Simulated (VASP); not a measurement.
# LaMg3 (Pm-3m) in VASP: notebook, part 2 of 2

VASP 6.6.1.

### Step 3. Relaxation of cell and atoms, PBEsol, target pressure 40 GPa, at which the enthalpy is minimised

File INCAR:

```
SYSTEM = LaMg3
ALGO = Normal
EDIFF = 1E-6
EDIFFG = -0.005
ENCUT = 600
GGA = PS
IBRION = 2
ISIF = 3
ISMEAR = -1
LASPH = .TRUE.
LCHARG = .FALSE.
LREAL = .FALSE.
LWAVE = .FALSE.
NELM = 80
NSW = 60
PREC = Accurate
PSTRESS = 400.0
SIGMA = 0.15
```

File KPOINTS:

```
k-points
0
G
  5 5 5
  0 0 0
```

File POSCAR:

```
LaMg3
1.0
    4.8263130000      0.0000000000      0.0000000000
    0.0000000000      4.8263130000      0.0000000000
    0.0000000000      0.0000000000      4.8263130000
La Mg
1 3
Direct
    0.0000000000      0.0000000000      0.0000000000
    0.5000000000      0.5000000000      0.0000000000
    0.5000000000      0.0000000000      0.5000000000
    0.0000000000      0.5000000000      0.5000000000
```

Potentials or basis: VASP PAW PBE potentials, release 64 (La, Mg).

The run is started by

```console
$ cat potpaw_PBE.64/La/POTCAR potpaw_PBE.64/Mg/POTCAR > POTCAR
$ mpirun -np 1 vasp_std > vasp.out
```

OUTCAR:

```text
SYSTEM = LaMg3
   EDIFF = 1E-6
   EDIFFG = -0.005
   ENCUT = 600
   GGA = PS
   IBRION = 2
   ISIF = 3
   ISMEAR = -1
   LASPH = .TRUE.
   LREAL = .FALSE.
   NELM = 80
   NSW = 60
   PREC = Accurate
   PSTRESS = 400.0

 ion  position               nearest neighbor table
   1  0.000  0.000  0.000-   2 3.41   3 3.41   4 3.41   3 3.41   4 3.41   2 3.41   4 3.41   4 3.41
                             2 3.41   3 3.41   3 3.41   2 3.41
   2  0.500  0.500  0.000-   1 3.41   3 3.41   4 3.41   3 3.41   4 3.41   1 3.41   3 3.41   3 3.41
                             1 3.41   4 3.41   4 3.41   1 3.41
   3  0.500  0.000  0.500-   1 3.41   2 3.41   4 3.41   1 3.41   2 3.41   2 3.41   4 3.41   2 3.41
                             1 3.41   4 3.41   1 3.41   4 3.41
   4  0.000  0.500  0.500-   1 3.41   2 3.41   3 3.41   1 3.41   2 3.41   1 3.41   3 3.41   1 3.41
                             2 3.41   3 3.41   2 3.41   3 3.41

  LATTYP: Found a simple cubic cell.
 ALAT       =     4.8263130000

[... 173 lines left out ...]

 val. band max:        3.6595248367   @ k =   0.4000   0.4000   0.2000
 cond. band min:       3.7831159497   @ k =   0.4000   0.2000   0.0000
 fundamental gap:      0.1235911130
 Fermi energy:         3.7517462754
[... 420 lines left out ...]
  energy  without entropy=       -8.2728569726  energy(sigma->0) =       -8.37174360

  enthalpy is  TOTEN    =         9.8885551221 eV   P V=       18.3591853421

[... ionic steps 4 to 13 ...]

--------------------------------------- Ionic step       14  -------------------------------------------

 number of electron      17.0000000 magnetization

------------------------ aborting loop because EDIFF is reached ----------------------------------------
[... 75 lines left out ...]
--------------------------------------- Ionic step       16  -------------------------------------------

 number of electron      17.0000000 magnetization

 Free energy of the ion-electron system (eV)
  ---------------------------------------------------
  ext. energy  EPLUGINS =         0.00000000
  ---------------------------------------------------
  free energy    TOTEN  =        -7.12259915 eV

  energy without entropy =       -6.95487861  energy(sigma->0) =       -7.03873888

 E-fermi :   7.7404     XC(G=0): -10.6637

 val. band max:        7.6232909786   @ k =   0.2000   0.2000   0.2000
 cond. band min:       7.8574305708   @ k =   0.4000   0.4000   0.0000
 fundamental gap:      0.2341395922
 Fermi energy:         7.7404415536
[... 183 lines left out ...]
  energy  without entropy=       -6.9548786076  energy(sigma->0) =       -7.03873888

  enthalpy is  TOTEN    =         9.6296402311 eV   P V=       16.7522393797

 reached required accuracy - stopping structural energy minimisation
```

Run time: 2.5 min. Hardware: 1 thread of Intel Xeon 6975P-C (Granite Rapids), shared host; peak memory 0.28 GiB.

What came out:

- Free energy: -7.1226 eV
- Relaxed volume: 16.78 Å³/atom
- Relaxed cell: a = 4.064 Å, b = 4.064 Å, c = 4.064 Å, α = 90.00°, β = 90.00°, γ = 90.00°
- Space group after relaxing (to 0.1 Å): Pm-3m (No. 221)
- Energy change on relaxing (the run minimises the enthalpy): +916.4 meV/atom
- Ionic steps: 16
- Pressure after relaxing: 40.0 GPa
- Band gap on the k mesh: zero (an odd number of electrons rules out a gap without spin polarisation)

The path:
| step | energy change (eV) | largest force (eV/Å) | pressure (GPa) | volume (Å³) |
| --- | --- | --- | --- | --- |
| 1 | 0.0000 | 0.0000 | -0.94 | 112.42 |
| 2 | 36.3252 | 0.0000 | 422.05 | 31.38 |
| 3 | 2.3177 | 0.0000 | 27.86 | 73.54 |
| 4 | 3.0357 | 0.0000 | 34.33 | 69.82 |
| 5 | 3.6793 | 0.0000 | 40.11 | 67.05 |
| 6 | 3.4933 | 0.0000 | 38.44 | 67.81 |
| 7 | 3.5012 | 0.0000 | 38.50 | 67.77 |
| 8 | 3.5252 | 0.0000 | 38.73 | 67.67 |
| 9 | 3.5255 | 0.0000 | 38.73 | 67.67 |
| 10 | 3.5266 | 0.0000 | 38.72 | 67.67 |
| 11 | 3.5288 | 0.0000 | 38.73 | 67.66 |
| 12 | 3.5332 | 0.0000 | 38.80 | 67.64 |
| 13 | 3.5419 | 0.0000 | 38.69 | 67.60 |
| 14 | 3.5594 | 0.0000 | 39.04 | 67.53 |
| 15 | 3.5946 | 0.0000 | 39.37 | 67.39 |
| 16 | 3.6657 | 0.0000 | 39.98 | 67.10 |

Final structure:
```
La Mg
1.0
     4.06357    0.00000    0.00000
     0.00000    4.06357    0.00000
     0.00000    0.00000    4.06357
La Mg
1 3
Direct
  0.00000 0.00000 0.00000
  0.50000 0.50000 0.00000
  0.50000 0.00000 0.50000
  0.00000 0.50000 0.50000
```

Caveat: the cell is relaxed towards a set pressure, so the run minimises the enthalpy, not the energy; the volume moved by over 15 % at a fixed basis, so the end points are rough; the PAW data sets were made with another functional, which shifts forces and pressure a little; spin-orbit coupling is left out, which moves the levels of the heavy elements.
